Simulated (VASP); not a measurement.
# HgPd (P4/mmm) in VASP: single point with PBEsol

Aim: the single point of HgPd with PBEsol.

All numbers are computed with VASP 6.6.1; they aren't measurements. Logs are shortened: lines on timing, memory, paths and dates and some standing lists are left out, and cuts for length are marked.

## Step 1: The cell of the first run

Symmetry: P4/mmm, No. 123, tetragonal system. Conventional cell: a = 3.022 Å, b = 3.022 Å, c = 3.713 Å, α = 90.00°, β = 90.00°, γ = 90.00°. Within 3.8 Å of Hg (site symmetry 4/mmm) lie 8 Pd at 2.83 Å and 6 Hg at 3.02 to 3.71 Å. Within 3.8 Å of Pd (site symmetry 4/mmm) lie 8 Hg at 2.83 Å and 6 Pd at 3.02 to 3.71 Å.

## Step 2: Single point, PBEsol

Contents of INCAR:

```
  ALGO = Normal
  EDIFF = 1E-6
  ENCUT = 540
  GGA = PS
  GGA_COMPAT = False
  ISIF = 2
  ISMEAR = -1
  LASPH = True
  LCHARG = False
  LREAL = False
  LWAVE = False
  NBANDS = 26
  NELM = 120
  PREC = Accurate
  SIGMA = 0.1
```

Contents of KPOINTS:

```
k-points
0
Gamma
  12 12 10
```

Contents of POSCAR:

```
HgPd
1.0
    3.0219828462      0.0000000000      0.0000000000
    0.0000000000      3.0219828462      0.0000000000
    0.0000000000      0.0000000000      3.7128821369
Hg Pd
1 1
Direct
    0.0000000000      0.0000000000      0.0000000000
    0.5000000000      0.5000000000      0.5000000000
```

Potentials or basis: VASP PAW PBE potentials, release 64 (Hg_sv_GW, Pd_sv_GW).

Started as:

```bash
> cat potpaw_PBE.64/Hg_sv_GW/POTCAR potpaw_PBE.64/Pd_sv_GW/POTCAR > POTCAR
> mpirun -np 1 vasp_std > vasp.out
```

OUTCAR:

```text
EDIFF = 1E-6
   ENCUT = 540
   GGA = PS
   ISIF = 2
   ISMEAR = -1
   LASPH = True
   LREAL = False
   NELM = 120
   PREC = Accurate

 ion  position               nearest neighbor table
   1  0.000  0.000  0.000-   2 2.83   2 2.83   2 2.83   2 2.83   2 2.83   2 2.83   2 2.83   2 2.83

   2  0.500  0.500  0.500-   1 2.83   1 2.83   1 2.83   1 2.83   1 2.83   1 2.83   1 2.83   1 2.83

  LATTYP: Found a simple tetragonal cell.
 ALAT       =     3.0219828462
 C/A-ratio  =     1.2286244912

  Lattice vectors:

 A1 = (   3.0219828462,   0.0000000000,   0.0000000000)
 A2 = (   0.0000000000,   3.0219828462,   0.0000000000)
 A3 = (   0.0000000000,   0.0000000000,   3.7128821369)

Analysis of symmetry for initial positions (statically):
=====================================================================
 Subroutine PRICEL returns:
 Original cell was already a primitive cell.

 Routine SETGRP: Setting up the symmetry group for a
 simple tetragonal supercell.

 Subroutine GETGRP returns: Found 16 space group operations
 (whereof 16 operations were pure point group operations)
 out of a pool of 16 trial point group operations.

The static configuration has the point symmetry D_4h.

Analysis of symmetry for dynamics (positions and initial velocities):
=====================================================================
 Subroutine PRICEL returns:
 Original cell was already a primitive cell.

 Routine SETGRP: Setting up the symmetry group for a
 simple tetragonal supercell.

 Subroutine GETGRP returns: Found 16 space group operations
 (whereof 16 operations were pure point group operations)
 out of a pool of 16 trial point group operations.

The dynamic configuration has the point symmetry D_4h.

 Subroutine INISYM returns: Found 16 space group operations
 (whereof 16 operations are pure point group operations),
 and found     1 'primitive' translations

----------------------------------------------------------------------------------------

                                     Primitive cell

  volume of cell :      33.9075

  direct lattice vectors                    reciprocal lattice vectors
     3.021982846  0.000000000  0.000000000     0.330908563  0.000000000  0.000000000
     0.000000000  3.021982846  0.000000000     0.000000000  0.330908563  0.000000000
     0.000000000  0.000000000  3.712882137     0.000000000  0.000000000  0.269332546

  length of vectors
     3.021982846  3.021982846  3.712882137     0.330908563  0.330908563  0.269332546

  position of ions in fractional coordinates (direct lattice)
     0.000000000  0.000000000  0.000000000
     0.500000000  0.500000000  0.500000000

  ion indices of the primitive-cell ions
   primitive index   ion index
                 1           1
                 2           2

----------------------------------------------------------------------------------------

 KPOINTS: k-points

Automatic generation of k-mesh.
 Grid dimensions read from file:
 generate k-points for:   12   12   10

 Generating k-lattice:

  Cartesian coordinates                     Fractional coordinates (reciprocal lattice)
     0.027575714  0.000000000  0.000000000     0.083333333  0.000000000  0.000000000
     0.000000000  0.027575714  0.000000000     0.000000000  0.083333333  0.000000000
     0.000000000  0.000000000  0.026933255     0.000000000  0.000000000  0.100000000

  Length of vectors
     0.027575714  0.027575714  0.026933255

  Shift w.r.t. Gamma in fractional coordinates (k-lattice)
     0.000000000  0.000000000  0.000000000

 Subroutine IBZKPT returns following result:
 ===========================================

 Found    168 irreducible k-points:

 Following reciprocal coordinates:
            Coordinates               Weight
  0.000000  0.000000  0.000000      1.000000
  0.083333  0.000000  0.000000      4.000000
  0.166667  0.000000  0.000000      4.000000
  0.250000  0.000000  0.000000      4.000000
  0.333333  0.000000  0.000000      4.000000
  0.416667  0.000000  0.000000      4.000000
[... 16 lines left out ...]
  0.333333  0.333333  0.000000      4.000000
  0.416667  0.333333  0.000000      8.000000
 [... further k-points ...]
   k-points           NKPTS =    168   k-points in BZ     NKDIM =    168   number of bands    NBANDS=     26
   number of dos      NEDOS =    301   number of ions     NIONS =      2
   total plane-waves  NPLWV =  16128
   dimension x,y,z NGX =    24 NGY =   24 NGZ =   28
   dimension x,y,z NGXF=    48 NGYF=   48 NGZF=   56
   ions per type =               1   1
   NGX,Y,Z   is equivalent  to a cutoff of  13.20, 13.20, 12.54 a.u.
   NGXF,Y,Z  is equivalent  to a cutoff of  26.41, 26.41, 25.07 a.u.
 SYSTEM =  unknown system
   PREC   = accura    normal or accurate (medium, high low for compatibility)
   ISTART =      0    job   : 0-new  1-cont  2-samecut
   ICHARG =      2    charge: 1-file 2-atom 10-const
   ISPIN  =      1    spin polarized calculation?
   LNONCOLLINEAR =      F non collinear calculations
   LSORBIT =      F    spin-orbit coupling
   LASPH  =      T    aspherical Exc in radial PAW
   ENCUT  =  540.0 eV  39.69 Ry    6.30 a.u.   5.73  5.73  7.04*2*pi/ulx,y,z
   NELM   =    120;   NELMIN=  2; NELMDL= -5     # of ELM steps
   EDIFF  = 0.1E-05   stopping-criterion for ELM
   LREAL  =      F    real-space projection
   EDIFFG = 0.1E-04   stopping-criterion for IOM
   NSW    =      0    number of steps for IOM
   IBRION =     -1    ionic relax: 0-MD 1-quasi-New 2-CG
   NFREE  =      0    steps in history (QN), initial steepest desc. (CG)
   ISIF   =      2    stress and relaxation
   ISYM   =      2    0-nonsym 1-usesym 2-fastsym
   POTIM  = 0.5000    time-step for ionic-motion
   TEBEG  =    0.0;   TEEND  =   0.0 temperature during run
   PSTRESS=    0.0 pullay stress
   NELECT =      38.0000    total number of electrons
   NUPDOWN=      -1.0000    fix difference up-down
   EMIN   =  10.00;   EMAX   =-10.00  energy-range for DOS
   EFERMI =   0.00;   METHOD = LEGACY
   ISMEAR =    -1;   SIGMA  =   0.10  broadening in eV -4-tet -1-fermi 0-gaus
   EFERMI_NEDOS =   21; number of points for ismear=-14 and -15
   IALGO  =     38    algorithm
   IMIX   =      4    mixing-type and parameters
     AMIX     =   0.40;   BMIX     =  1.00
     AMIX_MAG =   1.60;   BMIX_MAG =  1.00
  volume/ion in A,a.u.               =      16.95       114.41
  Fermi-wavevector in a.u.,A,eV,Ry     =   1.700478  3.213437 39.342945  2.891625
  Thomas-Fermi vector in A             =   2.780606
   LORBIT       =      0    0 simple, 1 ext, 2 COOP (PROOUT), +10 PAW based schemes
   GGA     = PS    functional components
   LHFCALC =     F    Hartree Fock is set to
   AEXX    =    0.0000 exact exchange contribution
   IVDW    =     0    specifies the selected vdW correction
   LEPSILON=     F    determine dielectric tensor
   LRPA    =     F    only Hartree local field effects (RPA)
 non-spin polarized calculation
  energy-cutoff  :      540.00
  volume of cell :       33.91
 maximum number of plane-waves:       992
 NGX is ok and might be reduce to    24
   NGX = 11   NGY = 11   NGZ = 15

 number of electron      37.9999993 magnetization

 Free energy of the ion-electron system (eV)
  ---------------------------------------------------
  ext. energy  EPLUGINS =         0.00000000
  ---------------------------------------------------
  free energy    TOTEN  =        -5.59463147 eV

  energy without entropy =       -5.57844944  energy(sigma->0) =       -5.58654046

 E-fermi :   8.4698     XC(G=0): -13.2221

 val. band max:        8.4648864011   @ k =   0.5000   0.0833   0.3000
 cond. band min:       8.5427957497   @ k =   0.2500   0.2500   0.5000
 fundamental gap:      0.0779093486
 Fermi energy:         8.4698314320

 k-point     1 :       0.0000    0.0000    0.0000
  band No.  band energies     occupation
      1    -106.8830      2.00000
      2     -75.6813      2.00000
      3     -55.1623      2.00000
      4     -55.1623      2.00000
      5     -55.1553      2.00000
      6     -41.4834      2.00000
[... 18 lines left out ...]
     25      23.4405      0.00000
     26      24.8587      0.00000

 k-point     2 :       0.0833    0.0000    0.0000
  band No.  band energies     occupation
      1    -106.8830      2.00000
      2     -75.6810      2.00000
      3     -55.1651      2.00000
      4     -55.1620      2.00000
      5     -55.1550      2.00000
      6     -41.4830      2.00000
[... 18 lines left out ...]
     25      23.8657      0.00000
     26      25.4877      0.00000

 k-point     3 :       0.1667    0.0000    0.0000
  band No.  band energies     occupation
      1    -106.8828      2.00000
      2     -75.6801      2.00000
      3     -55.1731      2.00000
      4     -55.1613      2.00000
      5     -55.1543      2.00000
      6     -41.4821      2.00000
[... 18 lines left out ...]
     25      23.9722      0.00000
     26      24.4485      0.00000

 k-point     4 :       0.2500    0.0000    0.0000
  band No.  band energies     occupation
      1    -106.8825      2.00000
      2     -75.6788      2.00000
      3     -55.1842      2.00000
      4     -55.1605      2.00000
      5     -55.1534      2.00000
      6     -41.4806      2.00000
[... 18 lines left out ...]
     25      23.6535      0.00000
     26      23.8193      0.00000

 k-point     5 :       0.3333    0.0000    0.0000
  band No.  band energies     occupation
      1    -106.8822      2.00000
      2     -75.6776      2.00000
      3     -55.1952      2.00000
      4     -55.1597      2.00000
      5     -55.1524      2.00000
      6     -41.4792      2.00000
[... 18 lines left out ...]
     25      22.5402      0.00000
     26      23.6094      0.00000

 k-point     6 :       0.4167    0.0000    0.0000
  band No.  band energies     occupation
      1    -106.8820      2.00000
      2     -75.6767      2.00000
      3     -55.2033      2.00000
      4     -55.1590      2.00000
      5     -55.1517      2.00000
      6     -41.4804      2.00000
[... 427 lines left out ...]
 k-point    21 :       0.4167    0.2500    0.0000
  band No.  band energies     occupation
      1    -106.8814      2.00000
      2     -75.6742      2.00000
      3     -55.2016      2.00000
      4     -55.1811      2.00000
      5     -55.1501      2.00000
      6     -41.4760      2.00000
[... 18 lines left out ...]
     25      20.4317      0.00000
     26      20.9653      0.00000

 k-point    22 :       0.5000    0.2500    0.0000
  band No.  band energies     occupation
      1    -106.8813      2.00000
      2     -75.6738      2.00000
      3     -55.2045      2.00000
      4     -55.1808      2.00000
      5     -55.1498      2.00000
      6     -41.4811      2.00000
[... 18 lines left out ...]
     25      19.7664      0.00000
     26      19.8956      0.00000

 k-point    23 :       0.3333    0.3333    0.0000
  band No.  band energies     occupation
      1    -106.8813      2.00000
      2     -75.6738      2.00000
      3     -55.1927      2.00000
      4     -55.1926      2.00000
      5     -55.1499      2.00000
      6     -41.4743      2.00000
[... 18 lines left out ...]
     25      20.8868      0.00000
     26      21.7643      0.00000

 k-point    24 :       0.4167    0.3333    0.0000
  band No.  band energies     occupation
      1    -106.8811      2.00000
      2     -75.6729      2.00000
      3     -55.2008      2.00000
      4     -55.1921      2.00000
      5     -55.1492      2.00000
      6     -41.4739      2.00000
[... 18 lines left out ...]
     25      20.0519      0.00000
     26      20.7537      0.00000

 [... further k-points ...]
[... 5 lines left out ...]
  --------------------------------------------------------------------------------------
  -------------------------------------------------------------------------------------
  Total       -0.2756109     -0.2756109     -0.2745610      0.0000000      0.0000000      0.0000000
  in kB      -13.0230229    -13.0230229    -12.9734128      0.0000000      0.0000000      0.0000000
  external PRESSURE =     -13.0064862 kB  Pullay stress =       0.0000000 kB

 VOLUME and BASIS-vectors are now :
 -----------------------------------------------------------------------------
  energy-cutoff  :      540.00
  volume of cell :       33.91
      direct lattice vectors                 reciprocal lattice vectors
     3.021982846  0.000000000  0.000000000     0.330908563  0.000000000  0.000000000
     0.000000000  3.021982846  0.000000000     0.000000000  0.330908563  0.000000000
     0.000000000  0.000000000  3.712882137     0.000000000  0.000000000  0.269332546

 POSITION                                       TOTAL-FORCE (eV/Angst)
 -----------------------------------------------------------------------------------
      0.00000      0.00000      0.00000         0.000000      0.000000      0.000000
      1.51099      1.51099      1.85644         0.000000      0.000000      0.000000
 -----------------------------------------------------------------------------------
    total drift:                                0.000000      0.000000     -0.000000

  FREE ENERGIE OF THE ION-ELECTRON SYSTEM (eV)
  ---------------------------------------------------
  free  energy   TOTEN  =        -5.5946314740 eV

  energy  without entropy=       -5.5784494410  energy(sigma->0) =       -5.58654046
```

It took 2.5 min on 1 thread of AMD EPYC 7R43 (Zen 3), shared host; peak memory 0.29 GiB.

Results:

| Item | Value |
| --- | --- |
| Free energy | -5.5946 eV |
| Pressure | -1.3 GPa |
| Band gap on the k mesh | zero (bands 19 and 20 overlap by 3.78 eV) |

Caveat: the PAW data sets were made with another functional, which shifts forces and pressure a little; spin-orbit coupling is left out, which moves the levels of the heavy elements.
